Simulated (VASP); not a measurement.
# MnNi3 (Pm-3m) in VASP: relaxation of cell and atoms with PBEsol

Aim: the relaxation of cell and atoms of MnNi3 with PBEsol.

Everything below comes from runs of VASP 6.6.1. Logs are shortened: lines on timing, memory, paths and dates and some standing lists are left out, and cuts for length are marked.

### Step 1. The cell of the first run

It takes space group Pm-3m (No. 221, cubic). The conventional cell has a = 3.505 Å, b = 3.505 Å, c = 3.505 Å, α = 90.00°, β = 90.00°, γ = 90.00°. Within 3.3 Å of Mn (site symmetry m-3m) lie 12 Ni at 2.48 Å. Within 3.3 Å of Ni (site symmetry 4/mmm) lie 4 Mn at 2.48 Å and 8 Ni at 2.48 Å.

### Step 2. Relaxation of cell and atoms, PBEsol, collinear spin, ferromagnetic start

Input file INCAR:

```
ALGO     = Fast           # electronic algorithm
EDIFF    = 1E-6           # SCF threshold, eV
EDIFFG   = -0.005         # ionic threshold
ENCUT    = 600            # plane-wave cutoff, eV
GGA      = PS             # functional
IBRION   = 2              # ionic algorithm
ISIF     = 3              # what is computed and relaxed
ISMEAR   = 0              # smearing method
ISPIN    = 2              # spin polarisation
LASPH    = T              # aspherical terms in the spheres
LCHARG   = F              # write CHGCAR
LMAXMIX  = 4              # l up to which the mixer works
LORBIT   = 11             # projections on sites
LREAL    = F              # projectors in reciprocal space
LWAVE    = F              # write WAVECAR
MAGMOM   = 3.3 0.55 0.55 0.55 # initial moments
NELM     = 150            # most SCF steps
NSW      = 100            # ionic steps
PREC     = Accurate       # precision mode
SIGMA    = 0.1            # smearing width, eV
```

Input file KPOINTS:

```
k-points
0
Gamma
  12 12 12
```

Input file POSCAR:

```
MnNi3
1.0
    3.5051801619      0.0000000000      0.0000000000
    0.0000000000      3.5051801619      0.0000000000
    0.0000000000      0.0000000000      3.5051801619
Mn Ni
1 3
Direct
    0.0000000000      0.0000000000      0.0000000000
    0.0000000000      0.5000000000      0.5000000000
    0.5000000000      0.0000000000      0.5000000000
    0.5000000000      0.5000000000      0.0000000000
```

Potentials or basis: VASP PAW PBE potentials, release 64 (Mn_pv, Ni).

Command:

```
$ cat potpaw_PBE.64/Mn_pv/POTCAR potpaw_PBE.64/Ni/POTCAR > POTCAR
$ mpirun -np 1 vasp_std > vasp.out
```

OUTCAR:

```text
EDIFF = 1E-6
   EDIFFG = -0.005
   ENCUT = 600
   GGA = PS
   IBRION = 2
   ISIF = 3
   ISMEAR = 0
   ISPIN = 2
   LASPH = T
   LORBIT = 11
   LREAL = F
   NELM = 150
   NSW = 100
   PREC = Accurate

 ion  position               nearest neighbor table
   1  0.000  0.000  0.000-   2 2.48   3 2.48   4 2.48   2 2.48   3 2.48   2 2.48   4 2.48   2 2.48
                             3 2.48   4 2.48   3 2.48   4 2.48
   2  0.000  0.500  0.500-   1 2.48   3 2.48   4 2.48   1 2.48   4 2.48   1 2.48   3 2.48   1 2.48
                             3 2.48   4 2.48   4 2.48   3 2.48
   3  0.500  0.000  0.500-   1 2.48   2 2.48   4 2.48   1 2.48   4 2.48   2 2.48   4 2.48   4 2.48
                             1 2.48   2 2.48   1 2.48   2 2.48
   4  0.500  0.500  0.000-   1 2.48   2 2.48   3 2.48   2 2.48   3 2.48   1 2.48   3 2.48   3 2.48
                             1 2.48   2 2.48   2 2.48   1 2.48

  LATTYP: Found a simple cubic cell.
 ALAT       =     3.5051801619

  Lattice vectors:

 A1 = (   3.5051801619,   0.0000000000,   0.0000000000)
 A2 = (   0.0000000000,   3.5051801619,   0.0000000000)
 A3 = (   0.0000000000,   0.0000000000,   3.5051801619)

Analysis of symmetry for initial positions (statically):
=====================================================================
 Subroutine PRICEL returns:
 Original cell was already a primitive cell.

 Routine SETGRP: Setting up the symmetry group for a
 simple cubic supercell.

 Subroutine GETGRP returns: Found 48 space group operations
 (whereof 48 operations were pure point group operations)
 out of a pool of 48 trial point group operations.

The static configuration has the point symmetry O_h .

Analysis of symmetry for dynamics (positions and initial velocities):
=====================================================================
 Subroutine PRICEL returns:
 Original cell was already a primitive cell.

 Routine SETGRP: Setting up the symmetry group for a
 simple cubic supercell.

 Subroutine GETGRP returns: Found 48 space group operations
 (whereof 48 operations were pure point group operations)
 out of a pool of 48 trial point group operations.

The dynamic configuration has the point symmetry O_h .

Analysis of structural, dynamic, and magnetic symmetry:
=====================================================================
 Subroutine PRICEL returns:
 Original cell was already a primitive cell.

 Routine SETGRP: Setting up the symmetry group for a
 simple cubic supercell.

 Subroutine GETGRP returns: Found 48 space group operations
 (whereof 48 operations were pure point group operations)
 out of a pool of 48 trial point group operations.

The overall configuration has the point symmetry O_h .

 Subroutine INISYM returns: Found 48 space group operations
 (whereof 48 operations are pure point group operations),
 and found     1 'primitive' translations

----------------------------------------------------------------------------------------

                                     Primitive cell

  volume of cell :      43.0657

  direct lattice vectors                    reciprocal lattice vectors
     3.505180162  0.000000000  0.000000000     0.285292040  0.000000000  0.000000000
     0.000000000  3.505180162  0.000000000     0.000000000  0.285292040  0.000000000
     0.000000000  0.000000000  3.505180162     0.000000000  0.000000000  0.285292040

  length of vectors
     3.505180162  3.505180162  3.505180162     0.285292040  0.285292040  0.285292040

  position of ions in fractional coordinates (direct lattice)
     0.000000000  0.000000000  0.000000000
     0.000000000  0.500000000  0.500000000
     0.500000000  0.000000000  0.500000000
     0.500000000  0.500000000  0.000000000

  ion indices of the primitive-cell ions
   primitive index   ion index
                 1           1
                 2           2
                 3           3
                 4           4

[... 25 lines left out ...]

 Following reciprocal coordinates:
            Coordinates               Weight
  0.000000  0.000000  0.000000      1.000000
  0.083333  0.000000  0.000000      6.000000
  0.166667  0.000000  0.000000      6.000000
  0.250000  0.000000  0.000000      6.000000
  0.333333  0.000000  0.000000      6.000000
  0.416667  0.000000  0.000000      6.000000
[... 16 lines left out ...]
  0.333333  0.333333  0.000000     12.000000
  0.416667  0.333333  0.000000     24.000000
 [... further k-points ...]
   k-points           NKPTS =     84   k-points in BZ     NKDIM =     84   number of bands    NBANDS=     27
   number of dos      NEDOS =    301   number of ions     NIONS =      4
   total plane-waves  NPLWV =  21952
   dimension x,y,z NGX =    28 NGY =   28 NGZ =   28
   dimension x,y,z NGXF=    56 NGYF=   56 NGZF=   56
   ions per type =               1   3
   NGX,Y,Z   is equivalent  to a cutoff of  13.28, 13.28, 13.28 a.u.
   NGXF,Y,Z  is equivalent  to a cutoff of  26.56, 26.56, 26.56 a.u.
 SYSTEM =  unknown system
   PREC   = accura    normal or accurate (medium, high low for compatibility)
   ISTART =      0    job   : 0-new  1-cont  2-samecut
   ICHARG =      2    charge: 1-file 2-atom 10-const
   ISPIN  =      2    spin polarized calculation?
   LNONCOLLINEAR =      F non collinear calculations
   LSORBIT =      F    spin-orbit coupling
   LASPH  =      T    aspherical Exc in radial PAW
   ENCUT  =  600.0 eV  44.10 Ry    6.64 a.u.   7.00  7.00  7.00*2*pi/ulx,y,z
   NELM   =    150;   NELMIN=  2; NELMDL= -5     # of ELM steps
   EDIFF  = 0.1E-05   stopping-criterion for ELM
   LREAL  =      F    real-space projection
   EDIFFG = -.5E-02   stopping-criterion for IOM
   NSW    =    100    number of steps for IOM
   IBRION =      2    ionic relax: 0-MD 1-quasi-New 2-CG
   NFREE  =      1    steps in history (QN), initial steepest desc. (CG)
   ISIF   =      3    stress and relaxation
   ISYM   =      2    0-nonsym 1-usesym 2-fastsym
   POTIM  = 0.5000    time-step for ionic-motion
   TEBEG  =    0.0;   TEEND  =   0.0 temperature during run
   PSTRESS=    0.0 pullay stress
   NELECT =      43.0000    total number of electrons
   NUPDOWN=      -1.0000    fix difference up-down
   EMIN   =  10.00;   EMAX   =-10.00  energy-range for DOS
   EFERMI =   0.00;   METHOD = LEGACY
   ISMEAR =     0;   SIGMA  =   0.10  broadening in eV -4-tet -1-fermi 0-gaus
   EFERMI_NEDOS =   21; number of points for ismear=-14 and -15
   IALGO  =     68    algorithm
   IMIX   =      4    mixing-type and parameters
     AMIX     =   0.40;   BMIX     =  1.00
     AMIX_MAG =   1.60;   BMIX_MAG =  1.00
  volume/ion in A,a.u.               =      10.77        72.66
  Fermi-wavevector in a.u.,A,eV,Ry     =   1.636266  3.092095 36.427793  2.677367
  Thomas-Fermi vector in A             =   2.727601
   LORBIT       =     11    0 simple, 1 ext, 2 COOP (PROOUT), +10 PAW based schemes
   GGA     = PS    functional components
   LHFCALC =     F    Hartree Fock is set to
   AEXX    =    0.0000 exact exchange contribution
   IVDW    =     0    specifies the selected vdW correction
   LEPSILON=     F    determine dielectric tensor
   LRPA    =     F    only Hartree local field effects (RPA)
 conjugate gradient relaxation of ions
 spin polarized calculation
 RMM-DIIS sequential band-by-band and
 Gauss-broadening in eV      SIGMA  =   0.10
  energy-cutoff  :      600.00
  volume of cell :       43.07
 maximum number of plane-waves:      1472
   NGX = 15   NGY = 15   NGZ = 15

 number of electron      42.9999994 magnetization       4.5849043

 Free energy of the ion-electron system (eV)
  ---------------------------------------------------
  ext. energy  EPLUGINS =         0.00000000
  ---------------------------------------------------
  free energy    TOTEN  =       -28.45675664 eV

  energy without entropy =      -28.43572077  energy(sigma->0) =      -28.44623871

 E-fermi :   9.6250     XC(G=0): -13.6472

 val. band max:        9.6239821496   @ k =   0.2500   0.0833   0.0833
 cond. band min:       9.6306507472   @ k =   0.1667   0.1667   0.0833
 fundamental gap:      0.0066685976
 Fermi energy:         9.6250471719

 spin component 1

 k-point     1 :       0.0000    0.0000    0.0000
  band No.  band energies     occupation
      1     -39.4800      1.00000
      2     -39.4800      1.00000
      3     -39.4800      1.00000
      4       0.5563      1.00000
      5       4.5154      1.00000
      6       4.5154      1.00000
[... 709 lines left out ...]
     26      12.0067      0.00000
     27      13.6935      0.00000

 [... further k-points ...]

 spin component 2

 k-point     1 :       0.0000    0.0000    0.0000
  band No.  band energies     occupation
      1     -36.2278      1.00000
      2     -36.2278      1.00000
      3     -36.2278      1.00000
      4       0.7106      1.00000
      5       5.3670      1.00000
      6       5.3839      1.00000
[... 709 lines left out ...]
     26      13.3950      0.00000
     27      14.6473      0.00000

 [... further k-points ...]

------------------------ aborting loop because EDIFF is reached ----------------------------------------

  FORCE on cell =-STRESS in cart. coord.  units (eV):
  Direction    XX          YY          ZZ          XY          YZ          ZX
  --------------------------------------------------------------------------------------
  -------------------------------------------------------------------------------------
  Total        0.0044791      0.0044791      0.0044791     -0.0000000     -0.0000000     -0.0000000
  in kB        0.1666351      0.1666351      0.1666351     -0.0000000     -0.0000000     -0.0000000
  external PRESSURE =       0.1666351 kB  Pullay stress =       0.0000000 kB

 VOLUME and BASIS-vectors are now :
 -----------------------------------------------------------------------------
  energy-cutoff  :      600.00
  volume of cell :       43.07
      direct lattice vectors                 reciprocal lattice vectors
     3.505180162  0.000000000  0.000000000     0.285292040  0.000000000  0.000000000
     0.000000000  3.505180162  0.000000000     0.000000000  0.285292040  0.000000000
     0.000000000  0.000000000  3.505180162     0.000000000  0.000000000  0.285292040

 POSITION                                       TOTAL-FORCE (eV/Angst)
 -----------------------------------------------------------------------------------
      0.00000      0.00000      0.00000         0.000000      0.000000      0.000000
      0.00000      1.75259      1.75259         0.000000      0.000000      0.000000
      1.75259      0.00000      1.75259         0.000000      0.000000      0.000000
      1.75259      1.75259      0.00000         0.000000      0.000000      0.000000
 -----------------------------------------------------------------------------------
    total drift:                                0.000000      0.000000      0.000000

  FREE ENERGIE OF THE ION-ELECTRON SYSTEM (eV)
  ---------------------------------------------------
  free  energy   TOTEN  =       -28.4567566383 eV

  energy  without entropy=      -28.4357207747  energy(sigma->0) =      -28.44623871

 reached required accuracy - stopping structural energy minimisation

 total charge

# of ion       s       p       d       tot
------------------------------------------
    1        0.380   6.327   5.049  11.756
    2        0.530   0.554   8.341   9.425
    3        0.530   0.554   8.341   9.425
    4        0.530   0.554   8.341   9.425
--------------------------------------------------
tot          1.970   7.989  30.072  40.031

 magnetization (x)

# of ion       s       p       d       tot
------------------------------------------
    1        0.012   0.017   3.037   3.066
    2       -0.019  -0.031   0.541   0.492
    3       -0.019  -0.031   0.541   0.492
    4       -0.019  -0.031   0.541   0.492
--------------------------------------------------
tot         -0.044  -0.075   4.662   4.543
```

Run time: 3.7 min. Hardware: 1 thread of Oxide Virtual Turin-like, shared host; peak memory 0.28 GiB.

What came out:

| Item | Value |
| --- | --- |
| Free energy | -28.4568 eV |
| Pressure after relaxing | 0.0 GPa |
| Net moment | 4.58 μB per cell |
| Site moments | Mn +3.07; Ni +0.49 μB |
| Valence electrons inside the program's atomic spheres | Mn 11.76; Ni 9.43 |

Final structure:
```
CELL_PARAMETERS angstrom
3.50518 0.00000 0.00000
0.00000 3.50518 0.00000
0.00000 0.00000 3.50518
ATOMIC_POSITIONS crystal
Mn 0.00000 0.00000 0.00000
Ni 0.00000 0.50000 0.50000
Ni 0.50000 0.00000 0.50000
Ni 0.50000 0.50000 0.00000
```

Levels at points of the mesh, in eV from the Fermi level:
Spin up:
| k point | band 20 | band 21 | band 22 | band 23 | band 24 | band 25 | band 26 | band 27 |
| --- | --- | --- | --- | --- | --- | --- | --- | --- |
| (0.00, 0.00, 0.00) | -0.14 | -0.14 | 0.24 | 0.24 | 0.24 | 2.52 | 2.52 | 2.52 |
| (0.50, 0.00, 0.00) | -1.28 | -1.00 | -0.79 | -0.63 | -0.38 | 0.24 | 8.08 | 8.13 |
| (0.50, 0.50, 0.00) | -1.32 | -1.22 | -1.01 | -1.01 | 1.05 | 1.05 | 1.67 | 1.78 |
| (0.50, 0.50, 0.50) | -0.27 | -0.27 | -0.27 | -0.13 | -0.13 | -0.11 | -0.11 | -0.11 |
Spin down:
| k point | band 16 | band 17 | band 18 | band 19 | band 20 | band 21 | band 22 | band 23 |
| --- | --- | --- | --- | --- | --- | --- | --- | --- |
| (0.00, 0.00, 0.00) | 0.11 | 0.40 | 0.40 | 0.40 | 1.90 | 1.90 | 2.42 | 2.42 |
| (0.50, 0.00, 0.00) | -0.93 | -0.93 | -0.78 | -0.31 | 0.40 | 0.75 | 0.75 | 1.44 |
| (0.50, 0.50, 0.00) | -1.16 | -1.16 | -1.14 | -0.82 | -0.60 | 1.14 | 1.14 | 1.62 |
| (0.50, 0.50, 0.50) | -0.40 | -0.06 | -0.06 | -0.06 | 0.18 | 0.18 | 0.18 | 1.58 |

Caveat: the relaxation stopped at its first step, so nothing moved; the highest band is partly filled, so the run has too few bands; the PAW data sets were made with another functional, which shifts forces and pressure a little.
